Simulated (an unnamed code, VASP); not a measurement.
**Rb3Cd: VASP beside the unnamed code**

```
Rb Cd
1.0
     0.00000    5.13096    5.13096
     5.13096    0.00000    5.13096
     5.13096    5.13096    0.00000
Rb Cd
3 1
Direct
  0.25000 0.25000 0.25000
  0.75000 0.75000 0.75000
  0.50000 0.50000 0.50000
  0.00000 0.00000 0.00000
```

Alike in both runs: task single point; functional r2SCAN; k mesh 4 × 4 × 4; no spin polarisation.

```csv
,VASP,unnamed code
version,VASP 6.6.1,unnamed code
potentials or method,"VASP PAW PBE potentials, release 64 (Rb_sv, Cd), cutoff 520 eV","plane waves, PAW"
occupations,"methfessel-paxton of order 1, width 0.1 eV",cold
valence electrons in the cell,39,47
```

|  | VASP | unnamed code | unnamed code less VASP |
| --- | --- | --- | --- |
| pressure (GPa) | -0.4 | -0.4 | 0.00 |

VASP's potentials were made for PBE, not for r2SCAN. VASP's potentials hold 39 valence electrons a cell and the unnamed code's 47, so a difference there can come from the potentials and not from the codes.
